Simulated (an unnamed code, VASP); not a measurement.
**CsSrF3: VASP beside the unnamed code**

Wanted: the spread between two codes on one cell, functional and k mesh. The cell is taken from a series of runs on this material, whose earlier steps may have relaxed, scaled, displaced or heated it; both programs get it as it stands.

Calculated with the unnamed code; plane waves, with VASP 6.6.1 beside it; PBEsol.

### 1. The starting structure

The structure is trigonal, space group R-3c (No. 167). Conventional cell: a = 6.703 Å, b = 6.703 Å, c = 16.201 Å, α = 90.00°, β = 90.00°, γ = 120.00°. Nearest to Cs lie 12 F at 3.00 to 3.70 Å. Sr has 6 F at 2.39 Å nearest. F has 2 Sr at 2.39 Å and 4 Cs at 3.00 to 3.70 Å nearest. Farther neighbours and most contacts between anions are not listed.

As a file:

```cif
data_structure
_symmetry_space_group_name_H-M 'R-3c:H'
_symmetry_Int_Tables_number 167
_cell_length_a 6.7033
_cell_length_b 6.7033
_cell_length_c 16.2012
_cell_angle_alpha 90.000
_cell_angle_beta 90.000
_cell_angle_gamma 120.000
_cell_volume 630.46
loop_
_atom_site_label
_atom_site_type_symbol
_atom_site_symmetry_multiplicity
_atom_site_Wyckoff_symbol
_atom_site_fract_x
_atom_site_fract_y
_atom_site_fract_z
_atom_site_occupancy
Cs1 Cs 6 a 0.33333 0.66667 0.91667 1
Sr1 Sr 6 b 0.33333 0.66667 0.16667 1
F1 F 18 e 0.00000 0.55220 0.25000 1
```

### 2. The unnamed code: relaxation of cell and atoms, PBEsol

The unnamed code runs on its PAW soft_1 files.

The relaxed volume is the usual yardstick between codes: in a stiff, nearly cubic crystal its relative difference is about their pressure difference at one cell divided by the bulk modulus.

Contents of input.yaml:

```yaml
crystal:
  lattice:
    - [3.3516655842, 1.9350850272, 5.4004050046]
    - [-3.3516655842, 1.9350850272, 5.4004050046]
    - [0.0, -3.8701700545, 5.4004050046]
  atoms:
    - { symbol: Cs, position: [0.25, 0.25, 0.25] }
    - { symbol: Cs, position: [0.75, 0.75, 0.75] }
    - { symbol: Sr, position: [0.5, 0.5, 0.5] }
    - { symbol: Sr, position: [0.0, 0.0, 0.0] }
    - { symbol: F, position: [0.25, 0.8021958476, 0.6978041524] }
    - { symbol: F, position: [0.75, 0.1978041524, 0.3021958476] }
    - { symbol: F, position: [0.8021958476, 0.6978041524, 0.25] }
    - { symbol: F, position: [0.1978041524, 0.3021958476, 0.75] }
    - { symbol: F, position: [0.6978041524, 0.25, 0.8021958476] }
    - { symbol: F, position: [0.3021958476, 0.75, 0.1978041524] }
kpoints:
  mp_grid: { grid: [6, 6, 6] }
hamiltonian:
  xc: pbesol
  pseudopotentials: { kind: paw, paw: { folder: soft_1 }, xc_functional: pbe }
scf:
  occupations: { method: fixed }
output:
  forces: true
  stress: true
  eigenvalues: true
relax:
  adjacent_minimum: "off"
  f_tol: 0.001
  max_steps: 60
  cell: { stress_tol: 0.01 }
```

On the command line:

```sh
$ dft run input.yaml --threads 4 --pin off --max-ram 10240MiB --backend cpu --events-out ev --progress --plain --runs-dir out
```

Numbers of over 12 decimals in the logs are rounded to 6 here.

What it wrote:

```text
Engine: dft, aarch64-unknown-linux-gnu
Pseudopotentials: kind: paw
Pseudopotential: Cs, paw, valence charge 9, recommended cutoff 420 eV (normal), soft_1/Cs.paw
Pseudopotential: Sr, paw, valence charge 10, recommended cutoff 420 eV (normal), soft_1/Sr.paw
Pseudopotential: F, paw, valence charge 7, recommended cutoff 420 eV (normal), soft_1/F.paw
Functional definition: PBEsol
  exchange = pbesol_x
  correlation = pbesol_c
Crystal: 10 atoms, lattice volume = 210.154 Å³
Basis set: ecut = 420 eV, 4075 PW (Γ), exchange–correlation on 90×90×90 points (8 copies of the dense FFT grid, shifted against one another)
Bands: 50, of which v1, the nominal top of the filled ones, is band 40 counted from 1 (39 counted from 0)
Symmetry: 12 space group operations
Space group: R-3c (ITA 167), of the structure as read, at distance tolerance 5.9e-5 Å
k-points: 32 of 216
Non-local potential: Cs, projectors of the file, l = 0: 3, l = 1: 2, l = 2: 2, l = 3: 2
Non-local potential: Sr, projectors of the file, l = 0: 3, l = 1: 2, l = 2: 2
Non-local potential: F, projectors of the file, l = 0: 2, l = 1: 2, l = 2: 1
PAW form: soft (Blöchl's): semilocal exchange-correlation on the pseudo side does not see the compensation charge
PAW frozen core: Cs, regenerated for the run's functional, and the local potential with it (the file was generated under x = pbe(κ = 0.804, μ = 0.219515), c = pbe(β = 0.066725))
PAW frozen core: Sr, regenerated for the run's functional, and the local potential with it (the file was generated under x = pbe(κ = 0.804, μ = 0.219515), c = pbe(β = 0.066725))
PAW frozen core: F, regenerated for the run's functional, and the local potential with it (the file was generated under x = pbe(κ = 0.804, μ = 0.219515), c = pbe(β = 0.066725))
PAW one-centre angular grid: Cs, 194 points (default); XC on 64 Gauss nodes
PAW one-centre angular grid: Sr, 110 points (default); XC on 64 Gauss nodes
PAW one-centre angular grid: F, 110 points (default); XC on 64 Gauss nodes
Initial density: superposition of atomic densities (chi_scale 0.1, normalization cell, long waves kept (reshape's long-wave potential 0.00 eV rms))
Initial wavefunctions: pseudopotential atomic-orbital guess
Functional: x = pbesol(κ = 0.804, μ = 0.123457), c = pbesol(β = 0.046)
SCF iter   1: F=—  HF=-22988.718976 eV  |F-HF|=—  |Δ(HF+E_count)|=         —  Δρ=1.67e-1  dr2=4.97e1  ethr=3.10e-3  ⟨swp⟩=8.8  Hψ=8890  notcnv=0  defer=213
preconditioner: auto → Resta (q_TF=auto, 2.323 Å⁻¹)  ε∞=3.4  [insulator: Δε(μ)=3.327 eV  Ē_g=14.536 eV  n_scr=56 (ndim 8)  ℏωp=22.3 eV  f_vac=0.001  ε∞_Penn≈3.4]
SCF iter   2: F=—  HF=-22978.256697 eV  |F-HF|=—  |Δ(HF+E_count)|=    1.05e1  Δρ=7.67e-2  dr2=7.11e0  ethr=3.10e-3  ⟨swp⟩=5.1  Hψ=4591  notcnv=0  defer=195
SCF iter   3: F=—  HF=-22976.607525 eV  |F-HF|=—  |Δ(HF+E_count)|=    1.65e0  Δρ=1.89e-2  dr2=9.59e-1  ethr=3.10e-3  ⟨swp⟩=2.2  Hψ=3172  notcnv=0  defer=156
SCF iter   4: F=—  HF=-22976.432259 eV  |F-HF|=—  |Δ(HF+E_count)|=   1.75e-1  Δρ=6.23e-3  dr2=8.03e-2  ethr=1.20e-3  ⟨swp⟩=3.2  Hψ=3274  notcnv=0  defer=230
SCF iter   5: F=—  HF=-22976.432863 eV  |F-HF|=—  |Δ(HF+E_count)|=   6.04e-4  Δρ=1.34e-3  dr2=3.34e-3  ethr=1.00e-4  ⟨swp⟩=3.1  Hψ=2540  notcnv=0  defer=255
SCF iter   6: F=—  HF=-22976.433666 eV  |F-HF|=—  |Δ(HF+E_count)|=   8.03e-4  Δρ=3.41e-4  dr2=3.11e-4  ethr=4.18e-6  ⟨swp⟩=2.8  Hψ=2518  notcnv=0  defer=255
SCF iter   7: F=—  HF=-22976.433726 eV  |F-HF|=—  |Δ(HF+E_count)|=   6.08e-5  Δρ=1.07e-4  dr2=2.65e-5  ethr=3.89e-7  ⟨swp⟩=2.0  Hψ=2360  notcnv=0  defer=254
SCF iter   8: F=—  HF=-22976.433538 eV  |F-HF|=—  |Δ(HF+E_count)|=   1.88e-4  Δρ=9.84e-6  dr2=1.27e-7  ethr=3.31e-8  ⟨swp⟩=2.5  Hψ=2604  notcnv=0  defer=251
SCF iter   9: F=-22976.433538 eV  HF=-22976.433538 eV  |F-HF|=2.76e-9  |Δ(HF+E_count)|=   1.69e-7  Δρ=2.09e-6  dr2=8.08e-9  ethr=1.25e-10  ⟨swp⟩=18.0  Hψ=11425  notcnv=0
SCF 1 converged in 9 iterations: F = -22976.433538 eV  dr2 = 8.08e-9
  greatest PAW one-centre occupation: 0.987 electrons in one spin orbital (limit 2), on the Sr atom at site 3 (counted from 0), in its partial waves of l = 0
relax step   1: F+E_penalty+E_count = -22976.43353831 eV  Δ(F+E_penalty+E_count) = +0.000e0 eV  max|allowed force component| = 5.128e-5 eV/Å  Δτ_max = 0.0000 Å  P = -0.001 GPa  Ω = 210.154 Å³  (9 SCF iters, dr2 threshold 1.00e-7 eV, accepted)
Initial density: handed on by an earlier stage of this run
Initial wavefunctions: pseudopotential atomic-orbital guess (no wavefunctions were taken with the density)
iter 1 solved again at ethr=3.87e-7 eV; its pass at ethr=3.10e-3 eV (dr2=3.10e-4 eV) is discarded
SCF iter   1: F=—  HF=-22976.433721 eV  |F-HF|=—  |Δ(HF+E_count)|=         —  Δρ=1.85e-6  dr2=6.25e-9  ethr=3.87e-7  ⟨swp⟩=4.2  Hψ=12046  notcnv=0  defer=251
eigensolver tolerance schedule: the retry pair's looser diagonalisation over-reported the residual by 49530.06 of it (diagonalisation noise at an unbounded share of the residual, at the tolerance the schedule requests for it); recorded, not acted on — ethr = c·dr2/N_el stays at c = 1.0e-1
preconditioner: auto → Resta (q_TF=auto, 2.323 Å⁻¹)  ε∞=3.0  [insulator: Δε(μ)=6.433 eV  Ē_g=15.725 eV  n_scr=56 (ndim 8)  ℏωp=22.3 eV  f_vac=0.046  ε∞_Penn≈3.0]
SCF iter   2: F=—  HF=-22976.433538 eV  |F-HF|=—  |Δ(HF+E_count)|=   1.83e-4  Δρ=1.02e-6  dr2=1.44e-9  ethr=7.82e-12  ⟨swp⟩=3.9  Hψ=4693  notcnv=0  defer=239
SCF iter   3: F=—  HF=-22976.433538 eV  |F-HF|=—  |Δ(HF+E_count)|=  6.84e-10  Δρ=5.56e-7  dr2=4.34e-10  ethr=1.80e-12  ⟨swp⟩=2.7  Hψ=2932  notcnv=0  defer=239
SCF iter   4: F=—  HF=-22976.433538 eV  |F-HF|=—  |Δ(HF+E_count)|=  3.86e-10  Δρ=8.77e-8  dr2=1.57e-11  ethr=1.00e-12  ⟨swp⟩=2.1  Hψ=2150  notcnv=0  defer=239
SCF iter   5: F=-22976.433538 eV  HF=-22976.433538 eV  |F-HF|=7.28e-12  |Δ(HF+E_count)|=  1.82e-11  Δρ=4.84e-8  dr2=3.50e-12  ethr=1.00e-12  ⟨swp⟩=19.8  Hψ=12725  notcnv=0
SCF 2 converged in 5 iterations: F = -22976.433538 eV  dr2 = 3.50e-12
relax step   2: F+E_penalty+E_count = -22976.43353831 eV  Δ(F+E_penalty+E_count) = -4.144e-9 eV  max|allowed force component| = 5.103e-5 eV/Å  Δτ_max = 0.0000 Å  P = -0.001 GPa  Ω = 210.154 Å³  stress off target by 2.79e-3 GPa  SCF on the basis re-selected at this cell (its energy is not comparable with the rows above)  (5 SCF iters)
basis re-selected at this cell: Δ(F+E_penalty+E_count) = -4.144e-9 eV, ΔP = -0.000 GPa vs the last step (what re-selecting the basis moved, of the pressure what is left beyond the Pulay correction that the steps carried, after the strain that the cell walked since its last selection, with what the two solves' SCF thresholds leave and, on support functions, any second-order correction that the steps lacked; it is no m [...]
SCF converged after 5 iterations
Free energy (F): -22976.433538 eV
Harris-Foulkes:  -22976.433538 eV  (|F-HF|=7.28e-12)
Internal energy: -22976.433538 eV  (E = F + TS)
E sigma→0 (E₀):  -22976.433538 eV
Fermi energy:    2.237169 eV
--- Per-component energies (eV) ---
  E_band       = -449.382845
  E_kinetic    = 1944.963078
  E_local      = -5791.250039  (includes V_loc(G=0)·N_el)
  E_nonlocal   = 1041.814224
  E_hartree    = 2036.703573
  E_xc         = -1165.115353
  E_vxc        = -1181.155902  (∫ρ·V_xc dr)
  E_paw        = -16421.985622  (= ΣΔE_a)
  E_vpaw       = -537.165359  (= ΣTr[D̂ρ^β])
  E_aug_tail   = 0.004138  (compensation charges beyond the density's cutoff)
  E_ewald      = -4622.379217
  E_core_change = 0.811680  (= ΣΔE_core)
  E_smearing   = -0.000000  (= −TS)
  E_closure    = 0.000000  (closes the sum)
  Σ components = -22976.433538   (vs F -22976.433538, Δ=0.00e0)
--- Forces (eV/Å), atoms counted from 1 ---
  atom   1  Cs     0.00000000     0.00000000     0.00000000
  atom   2  Cs    -0.00000000    -0.00000000    -0.00000000
  atom   3  Sr    -0.00000000     0.00000000     0.00000000
  atom   4  Sr     0.00000000     0.00000000     0.00000000
  atom   5  F     -0.00002551     0.00004419     0.00000000
  atom   6  F      0.00002551    -0.00004419    -0.00000000
  atom   7  F      0.00005103    -0.00000000    -0.00000000
  atom   8  F     -0.00005103     0.00000000    -0.00000000
  atom   9  F     -0.00002551    -0.00004419    -0.00000000
  atom  10  F      0.00002551     0.00004419     0.00000000
  max |Σ_I F_I| component: 1.08e-18 eV/Å
--- Stress (GPa, compression-positive) ---
       -0.000784       0.000000       0.000000
        0.000000      -0.000784       0.000000
        0.000000       0.000000      -0.002786
  P = ⅓ Tr σ = -0.0015 GPa (-0.015 kbar)
--- Band table (eV; the first three rows and the last of 32) ---
  k-point 0: bands = [... 36 lower, 2.1645, 2.2091, 2.2091, 2.2249, 8.6702, 10.2155, 10.2155, 10.8147, ... 6 higher]
  k-point 1: bands = [... 36 lower, 2.1286, 2.1764, 2.1907, 2.2026, 8.9591, 10.3842, 10.3934, 10.8749, ... 6 higher]
  k-point 2: bands = [... 36 lower, 2.0573, 2.1245, 2.1808, 2.1902, 9.6736, 10.8024, 10.8279, 10.9548, ... 6 higher]
  k-point 31: bands = [... 36 lower, 2.0799, 2.0799, 2.0799, 2.0799, 10.6159, 10.6159, 11.1627, 11.1627, ... 6 higher]
--- Relaxed structure (1 steps of the walk, 1 accepted, 1 SCFs on fresh bases) ---
  F+E_penalty+E_count = -22976.43353831 eV   max|allowed force component| = 5.103e-5 eV/Å   (the final SCF, on the basis selected at the relaxed cell)
  cell:  # Å, volume = 210.1543 Å³
    - [3.351666, 1.935085, 5.400405]
    - [-3.351666, 1.935085, 5.400405]
    - [0.0, -3.870170, 5.400405]
  atoms:
    - { symbol: Cs, position: [0.250000, 0.250000, 0.25] }
    - { symbol: Cs, position: [0.75, 0.75, 0.750000] }
    - { symbol: Sr, position: [0.500000, 0.500000, 0.5] }
    - { symbol: Sr, position: [0.0, 0.0, 0.0] }
    - { symbol: F, position: [0.250000, 0.802196, 0.697804] }
    - { symbol: F, position: [0.75, 0.197804, 0.302196] }
    - { symbol: F, position: [0.802196, 0.697804, 0.250000] }
    - { symbol: F, position: [0.197804, 0.302196, 0.75] }
    - { symbol: F, position: [0.6978041524, 0.250000, 0.8021958476] }
    - { symbol: F, position: [0.302196, 0.75, 0.197804] }
```

Wall time 15 s (4 threads of Arm Neoverse V1, shared host); peak memory 0.78 GiB.

(Part 1 of 2 ends here.)

[Lines on the potential files, build, host, timing and source positions are cut from VASP's logs without a mark.]

[Logs are printed without paths, hosts, clocks, repeated set-up lines and the standing remarks that a program may print on its own settings, such as how far it seeks lower states.]

[Hosts, paths, dates, database ids (printed as entryN), source tags and the programs' standing remarks are cut or masked in the printed files.]

[VASP runs that did not converge can be left out without a line of their own.]
